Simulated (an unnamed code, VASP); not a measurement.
# Cross-check of C (Graphite) between VASP and the unnamed code, part 2 of 3

Wanted: the spread between two codes on one cell, functional and k mesh. The cell is taken from a series of VASP runs on this material, whose earlier steps may have relaxed, scaled or displaced it; both programs get it as it stands.

VASP 6.6.1 and the unnamed code.

So far: Set-up; the unnamed code: zone-centre phonons, r2SCAN.

## 3. VASP: zone-centre phonons, r2SCAN

Level of this step: r2SCAN; plane waves and PAW (C) (VASP).

The same cell, functional, mesh and smearing now go to VASP, with its own data sets and cutoff.

Lines of VASP's logs that name or quote its potential files are left out.

Input file INCAR:

```
SYSTEM = C
PREC = Accurate
ENCUT = 520
EDIFF = 1E-08
NELM = 100
ISMEAR = 0
SIGMA = 0.03
LREAL = .FALSE.
ALGO = Normal
METAGGA = R2SCAN
LASPH = .TRUE.
NBANDS = 14
LORBIT = 11
LWAVE = .FALSE.
LCHARG = .FALSE.
KPAR = 8
IBRION = 6
NFREE = 2
POTIM = 0.015
NSW = 1
ISIF = 2
```

Input file POSCAR:

```
C
1.0
    2.4579031213      0.0000000000      0.0000000000
   -1.2289515606      2.1286065430      0.0000000000
    0.0000000000      0.0000000000      7.0192456293
C
4
Direct
    0.6666666667      0.3333333333      0.7500000000
    0.3333333333      0.6666666667      0.2500000000
    0.0000000000      0.0000000000      0.7500000000
    0.0000000000      0.0000000000      0.2500000000
```

Input file KPOINTS:

```
Automatic mesh
0
Gamma
14 14 6
0 0 0
```

The projector-augmented-wave data sets are C (PBE family, release 64).

Launch:

```
$ mpirun -np 8 vasp_std
```

Numbers of over 12 decimals in the logs are rounded to 6 here.

The program printed:

```text
[banner, memory and clock lines left out]
running    8 mpi-ranks, on    1 nodes
 distrk:  each k-point on    1 cores,    8 groups
 distr:  one band on    1 cores,    1 groups

 POSCAR found type information on POSCAR C
 POSCAR found :  1 types and       4 ions
|                                                                             |
|           W    W    AA    RRRRR   N    N  II  N    N   GGGG   !!!           |
|           W    W   A  A   R    R  NN   N  II  NN   N  G    G  !!!           |
|           W    W  A    A  R    R  N N  N  II  N N  N  G       !!!           |
|           W WW W  AAAAAA  RRRRR   N  N N  II  N  N N  G  GGG   !            |
|           WW  WW  A    A  R   R   N   NN  II  N   NN  G    G                |
|           W    W  A    A  R    R  N    N  II  N    N   GGGG   !!!           |
|                                                                             |
|     For optimal performance we recommend to set                             |
|       NCORE = 2 up to number-of-cores-per-socket                            |
|     NCORE specifies how many cores store one orbital (NPAR=cpu/NCORE).      |
|     This setting can greatly improve the performance of VASP for DFT.       |
|     The default, NCORE=1 might be grossly inefficient on modern             |
|     multi-core architectures or massively parallel machines. Do your        |
|     Unfortunately you need to use the default for GW and RPA                |
|     calculations (for HF NCORE is supported but not extensively tested      |
|     yet).                                                                   |
|                                                                             |

|                                                                             |
|               ----> ADVICE to this user running VASP <----                  |
|                                                                             |
|     You enforced a specific xc type in the INCAR file but a different       |
|     [... a line on the potential file left out ...]
|     I HOPE YOU KNOW WHAT YOU ARE DOING!                                     |
|                                                                             |

 LDA part: xc-table for (None), standard interpolation
 POSCAR, INCAR and KPOINTS ok, starting setup
 FFT: planning ... GRIDC
 FFT: planning ... GRID_SOFT
 FFT: planning ... GRID
 WAVECAR not read
 entering main loop
       N       E                     dE             d eps       ncg     rms          rms(c)
DAV:   1     0.357203965293E+02    0.35720E+02   -0.82474E+03  2704   0.107E+03
DAV:   2    -0.421389807165E+02   -0.77859E+02   -0.70644E+02  3698   0.211E+02
DAV:   3    -0.455028446308E+02   -0.33639E+01   -0.33392E+01  3402   0.423E+01
DAV:   4    -0.455387184088E+02   -0.35874E-01   -0.35850E-01  3370   0.504E+00
DAV:   5    -0.455394623300E+02   -0.74392E-03   -0.74348E-03  3450   0.687E-01    0.827E+00
DAV:   6    -0.402054810124E+02    0.53340E+01   -0.10737E+00  2952   0.730E+00    0.586E+00
DAV:   7    -0.397445204851E+02    0.46096E+00   -0.12376E+00  2958   0.752E+00    0.185E+00
DAV:   8    -0.397521227290E+02   -0.76022E-02   -0.35404E-02  3336   0.131E+00    0.664E-01
DAV:   9    -0.397543897138E+02   -0.22670E-02   -0.16357E-03  2898   0.344E-01    0.404E-02
DAV:  10    -0.397544479253E+02   -0.58211E-04   -0.31776E-05  3480   0.500E-02    0.320E-02
DAV:  11    -0.397544628880E+02   -0.14963E-04   -0.84129E-06  2856   0.236E-02    0.145E-03
DAV:  12    -0.397544628648E+02    0.23233E-07   -0.16459E-07  3694   0.311E-03    0.108E-03
DAV:  13    -0.397544627758E+02    0.89008E-07   -0.75493E-09  2368   0.775E-04    0.528E-04
DAV:  14    -0.397544626645E+02    0.11125E-06   -0.48508E-09  2376   0.715E-04    0.112E-04
DAV:  15    -0.397544626718E+02   -0.72839E-08   -0.29266E-10  1866   0.171E-04
   1 F= -.39754463E+02 E0= -.39754463E+02  d E =-.351228E-29
[... from here on, the cycles between the ionic steps are left out ...]
   2 F= -.39748092E+02 E0= -.39748092E+02  d E =-.560732E-26
   3 F= -.39748092E+02 E0= -.39748092E+02  d E =-.502702E-26
   4 F= -.39752506E+02 E0= -.39752506E+02  d E =-.319191E-29
   5 F= -.39752506E+02 E0= -.39752506E+02  d E =-.318870E-29
   6 F= -.39748085E+02 E0= -.39748085E+02  d E =-.194916E-22
   7 F= -.39748085E+02 E0= -.39748085E+02  d E =-.193093E-22
   8 F= -.39752505E+02 E0= -.39752505E+02  d E =-.365804E-29
 Finite differences progress:
  Degree of freedom:   4/  4
  Displacement:        1/  2
  Total:               7/  8
 bond charge predicted
       N       E                     dE             d eps       ncg     rms          rms(c)
DAV:   1    -0.397487811816E+02    0.37234E-02   -0.16547E+00  3584   0.100E+01    0.255E-01
DAV:   2    -0.397525492287E+02   -0.37680E-02   -0.12212E-02  4178   0.105E+00    0.155E-01
DAV:   3    -0.397524828359E+02    0.66393E-04   -0.87891E-04  4550   0.299E-01    0.312E-02
DAV:   4    -0.397524994169E+02   -0.16581E-04   -0.21787E-04  4208   0.109E-01    0.156E-02
DAV:   5    -0.397525041037E+02   -0.46868E-05   -0.66090E-06  4322   0.248E-02    0.456E-03
DAV:   6    -0.397525045697E+02   -0.46596E-06   -0.79734E-07  4340   0.890E-03    0.122E-03
DAV:   7    -0.397525045926E+02   -0.22939E-07   -0.58310E-08  4148   0.210E-03    0.301E-04
DAV:   8    -0.397525045951E+02   -0.25402E-08   -0.80228E-09  3010   0.758E-04
   9 F= -.39752505E+02 E0= -.39752505E+02  d E =-.364878E-29
 Finite differences progress:
  Degree of freedom:   4/  4
  Displacement:        2/  2
  Total:               8/  8
```

Parts of OUTCAR (step 3):

```text
ion  position               nearest neighbor table
   1  0.667  0.333  0.750-   3 1.42   3 1.42   3 1.42
   2  0.333  0.667  0.250-   4 1.42   4 1.42   4 1.42
   3  0.000  0.000  0.750-   1 1.42   1 1.42   1 1.42
   4  0.000  0.000  0.250-   2 1.42   2 1.42   2 1.42

  LATTYP: Found a hexagonal cell.
 ALAT       =     2.4579031213
 C/A-ratio  =     2.8557861246

 Subroutine GETGRP returns: Found 24 space group operations
 (whereof 12 operations were pure point group operations)

The static configuration has the point symmetry D_3d.
 The point group associated with its full space group is D_6h.

 Found     96 irreducible k-points:

   k-points           NKPTS =     96   k-points in BZ     NKDIM =     96   number of bands    NBANDS=     14

   dimension x,y,z NGX =    18 NGY =   18 NGZ =   54
   dimension x,y,z NGXF=    36 NGYF=   36 NGZF=  108

   ENCUT  =  520.0 eV  38.22 Ry    6.18 a.u.   4.57  4.57 13.05*2*pi/ulx,y,z

   NELECT =      16.0000    total number of electrons

 k-points in reciprocal lattice and weights: Automatic mesh
   0.00000000  0.00000000  0.00000000       0.001
   0.07142857 -0.00000000  0.00000000       0.005
   0.14285714 -0.00000000  0.00000000       0.005
   0.21428571 -0.00000000  0.00000000       0.005
   0.28571429 -0.00000000  0.00000000       0.005
   0.35714286 -0.00000000  0.00000000       0.005
   0.42857143 -0.00000000  0.00000000       0.005
   0.50000000 -0.00000000  0.00000000       0.003
   0.07142857  0.07142857  0.00000000       0.005
[...]
13      13.5774      0.00000
    ...

 k-point     3 :       0.1429   -0.0000    0.0000
  band No.  band energies     occupation
    ...
      4      -2.3801      2.00000
      5      -0.8315      2.00000
      6      -0.7945      2.00000
      7       0.1226      2.00000
      8       0.1474      2.00000
      9       8.9638      0.00000
     10      13.0337      0.00000
     11      13.1507      0.00000
     12      14.7190      0.00000
     13      14.9210      0.00000
    ...

 k-point     4 :       0.2143   -0.0000    0.0000
  band No.  band energies     occupation
    ...
      4      -2.6726      2.00000
      5      -2.6156      2.00000
      6      -1.6564      2.00000
      7      -0.6918      2.00000
      8      -0.6618      2.00000
      9       9.7390      0.00000
     10      12.8033      0.00000
     11      12.9466      0.00000
     12      13.0052      0.00000
     13      13.3795      0.00000
    ...

 k-point     5 :       0.2857   -0.0000    0.0000
  band No.  band energies     occupation
    ...
      4      -4.6090      2.00000
      5      -2.1333      2.00000
      6      -1.4502      2.00000
      7      -1.4170      2.00000
      8      -0.6792      2.00000
      9      10.6817      0.00000
     10      10.8520      0.00000
     11      11.3771      0.00000
     12      12.4846      0.00000
     13      12.7392      0.00000
    ...

  Total       -0.0039368     -0.0039368     -0.0023288     -0.0000000      0.0000000      0.0000000
  in kB       -0.1717527     -0.1717527     -0.1016010     -0.0000000      0.0000000      0.0000000
  external PRESSURE =      -0.1483688 kB  Pullay stress =       0.0000000 kB

  energy-cutoff  :      520.00
  volume of cell :       36.72
      direct lattice vectors                 reciprocal lattice vectors
     2.457903121  0.000000000  0.000000000     0.406850861  0.234895454  0.000000000
    -1.228951561  2.128606543  0.000000000     0.000000000  0.469790908  0.000000000
     0.000000000  0.000000000  7.019245629     0.000000000  0.000000000  0.142465452

 POSITION                                       TOTAL-FORCE (eV/Angst)
 -----------------------------------------------------------------------------------
      1.22895      0.70954      5.26443         0.000000     -0.000000     -0.257772
     -0.00000      1.41907      1.75481        -0.000000      0.000000     -0.002417
      0.00000      0.00000      5.24943         0.000000     -0.000000      0.260686
      0.00000      0.00000      1.75481        -0.000000     -0.000000     -0.000497
 -----------------------------------------------------------------------------------
    total drift:                                0.000000      0.000000      0.001795

  FREE ENERGIE OF THE ION-ELECTRON SYSTEM (eV)
  ---------------------------------------------------
  free  energy   TOTEN  =       -39.7525045951 eV

  energy  without entropy=      -39.7525045951  energy(sigma->0) =      -39.75250460

 Eigenvectors and eigenvalues of the dynamical matrix
 ----------------------------------------------------

   1 f  =   48.087602 THz   302.143315 2PiTHz 1604.029749 cm-1   198.874253 meV
             X         Y         Z           dx          dy          dz
      1.228952  0.709536  5.264434    -0.483054   -0.129095    0.000000
     -0.000000  1.419071  1.754811    -0.483054   -0.129095    0.000000
      0.000000  0.000000  5.264434     0.483041    0.129091   -0.000000
      0.000000  0.000000  1.754811     0.483041    0.129091    0.000000

   2 f  =   48.087602 THz   302.143315 2PiTHz 1604.029749 cm-1   198.874253 meV
             X         Y         Z           dx          dy          dz
      1.228952  0.709536  5.264434    -0.129095    0.483054    0.000000
     -0.000000  1.419071  1.754811    -0.129095    0.483054    0.000000
      0.000000  0.000000  5.264434     0.129091   -0.483041    0.000000
      0.000000  0.000000  1.754811     0.129091   -0.483041    0.000000

   3 f  =   47.941038 THz   301.222425 2PiTHz 1599.140891 cm-1   198.268112 meV
             X         Y         Z           dx          dy          dz
      1.228952  0.709536  5.264434     0.482801    0.129027   -0.000000
     -0.000000  1.419071  1.754811    -0.482801   -0.129027   -0.000000
      0.000000  0.000000  5.264434    -0.483294   -0.129159    0.000000
      0.000000  0.000000  1.754811     0.483294    0.129159   -0.000000

   4 f  =   47.941038 THz   301.222425 2PiTHz 1599.140891 cm-1   198.268112 meV
             X         Y         Z           dx          dy          dz
      1.228952  0.709536  5.264434     0.129027   -0.482801   -0.000000
     -0.000000  1.419071  1.754811    -0.129027    0.482801    0.000000
      0.000000  0.000000  5.264434    -0.129159    0.483294   -0.000000
      0.000000  0.000000  1.754811     0.129159   -0.483294   -0.000000

   5 f  =   26.550544 THz   166.821986 2PiTHz  885.630806 cm-1   109.804176 meV
             X         Y         Z           dx          dy          dz
      1.228952  0.709536  5.264434     0.000000   -0.000000   -0.499664
     -0.000000  1.419071  1.754811    -0.000000    0.000000   -0.499664
      0.000000  0.000000  5.264434    -0.000000    0.000000    0.500336
      0.000000  0.000000  1.754811    -0.000000    0.000000    0.500336

   6 f  =   26.482729 THz   166.395895 2PiTHz  883.368760 cm-1   109.523718 meV
             X         Y         Z           dx          dy          dz
      1.228952  0.709536  5.264434     0.000000    0.000000   -0.500476
     -0.000000  1.419071  1.754811    -0.000000   -0.000000    0.500476
      0.000000  0.000000  5.264434    -0.000000   -0.000000    0.499524
      0.000000  0.000000  1.754811    -0.000000   -0.000000   -0.499524

   7 f  =    2.914093 THz    18.309787 2PiTHz   97.203684 cm-1    12.051715 meV
             X         Y         Z           dx          dy          dz
      1.228952  0.709536  5.264434     0.000000    0.000000   -0.499524
     -0.000000  1.419071  1.754811    -0.000000   -0.000000    0.499524
      0.000000  0.000000  5.264434     0.000000    0.000000   -0.500476
      0.000000  0.000000  1.754811    -0.000000   -0.000000    0.500476

   8 f  =    0.943976 THz     5.931177 2PiTHz   31.487655 cm-1     3.903970 meV
             X         Y         Z           dx          dy          dz
      1.228952  0.709536  5.264434    -0.482926   -0.130528    0.000000
     -0.000000  1.419071  1.754811     0.482926    0.130528    0.000000
      0.000000  0.000000  5.264434    -0.482433   -0.130395    0.000000
      0.000000  0.000000  1.754811     0.482433    0.130395    0.000000

   9 f  =    0.943976 THz     5.931177 2PiTHz   31.487655 cm-1     3.903970 meV
             X         Y         Z           dx          dy          dz
      1.228952  0.709536  5.264434     0.130528   -0.482926   -0.000000
     -0.000000  1.419071  1.754811    -0.130528    0.482926   -0.000000
      0.000000  0.000000  5.264434     0.130395   -0.482433   -0.000000
      0.000000  0.000000  1.754811    -0.130395    0.482433   -0.000000

  10 f/i=    0.000661 THz     0.004155 2PiTHz    0.022059 cm-1     0.002735 meV
             X         Y         Z           dx          dy          dz
      1.228952  0.709536  5.264434     0.002151    0.499988   -0.000000
     -0.000000  1.419071  1.754811     0.002151    0.499988   -0.000000
      0.000000  0.000000  5.264434     0.002151    0.500002   -0.000000
      0.000000  0.000000  1.754811     0.002151    0.500002   -0.000000

  11 f/i=    0.000661 THz     0.004155 2PiTHz    0.022059 cm-1     0.002735 meV
             X         Y         Z           dx          dy          dz
      1.228952  0.709536  5.264434     0.499988   -0.002151    0.000000
     -0.000000  1.419071  1.754811     0.499988   -0.002151    0.000000
      0.000000  0.000000  5.264434     0.500002   -0.002151    0.000000
      0.000000  0.000000  1.754811     0.500002   -0.002151    0.000000

  12 f/i=    0.017847 THz     0.112139 2PiTHz    0.595326 cm-1     0.073811 meV
             X         Y         Z           dx          dy          dz
      1.228952  0.709536  5.264434     0.000000   -0.000000   -0.500336
     -0.000000  1.419071  1.754811     0.000000   -0.000000   -0.500336
      0.000000  0.000000  5.264434     0.000000   -0.000000   -0.499664
      0.000000  0.000000  1.754811     0.000000   -0.000000   -0.499664

 ELASTIC MODULI CONTR FROM IONIC RELAXATION (kBar)
 Direction    XX          YY          ZZ          XY          YZ          ZX
 --------------------------------------------------------------------------------
 XX        -213.2465    213.2465      0.0000     -0.0000     -0.0000     -0.0000
 YY         213.2465   -213.2465     -0.0000     -0.0000      0.0000      0.0000
 ZZ           0.0000     -0.0000     -0.0000     -0.0000      0.0000      0.0000
 XY          -0.0000     -0.0000     -0.0000   -213.2465      0.0000      0.0000
 YZ          -0.0000      0.0000      0.0000      0.0000     -0.0000     -0.0000
 ZX          -0.0000      0.0000      0.0000      0.0000     -0.0000     -0.0000
 --------------------------------------------------------------------------------

 total charge
# of ion       s       p       d       tot
------------------------------------------
    1        0.878   1.786   0.000   2.664
    2        0.878   1.786   0.000   2.664
    3        0.879   1.783   0.000   2.662
    4        0.879   1.783   0.000   2.662
--------------------------------------------------
tot          3.514   7.139   0.000  10.653

[... 1 further part left out ...]
```

CONTCAR:

```
C
   1.00000000000000
     2.4579031213000002    0.0000000000000000    0.0000000000000000
    -1.2289515606000001    2.1286065430000001    0.0000000000000000
     0.0000000000000000    0.0000000000000000    7.0192456293000003
  C
     4
Direct
     0.6666666667000030    0.3333333332999970    0.7500000000000000
     0.3333333332999970    0.6666666667000030    0.2500000000000000
     0.0000000000000000    0.0000000000000000    0.7478630182227295
     0.0000000000000000    0.0000000000000000    0.2500000000000000
```

The last energy, forces, stress and levels in OUTCAR belong to the last displaced cell, not to the cell of POSCAR.

## 4. Differences

Known differences besides the potentials themselves: VASP keeps PBE cores, the unnamed code makes them for the functional; the cutoff is 500 eV in the unnamed code and 520 eV in VASP; VASP uses finite displacements, the unnamed code perturbation theory. Total energies have different zeros and are not compared.

Compared:

```
                  quantity  unnamed   VASP  difference
optical mode 1 to 2 (cm⁻¹)    35.4    31.5        +3.9
     optical mode 3 (cm⁻¹)    97.2    97.2     -0.03 %
     optical mode 4 (cm⁻¹)   887.8   883.4     +0.50 %
     optical mode 5 (cm⁻¹)   889.7   885.6     +0.46 %
optical mode 6 to 7 (cm⁻¹)  1597.2  1599.1     -0.12 %
optical mode 8 to 9 (cm⁻¹)  1602.2  1604.0     -0.12 %
```

Modes are paired by rising frequency and degeneracy, not by their patterns, so a pair may still set unlike modes beside each other.

(Continued in part 3 of 3.)

[Lines on the potential files, build, host, timing and source positions are cut from VASP's logs without a mark.]

[Logs are printed without paths, hosts, clocks, repeated set-up lines and the standing remarks that a program may print on its own settings, such as how far it seeks lower states.]

[Hosts, paths, dates, database ids (printed as entryN), source tags and the programs' standing remarks are cut or masked in the printed files.]
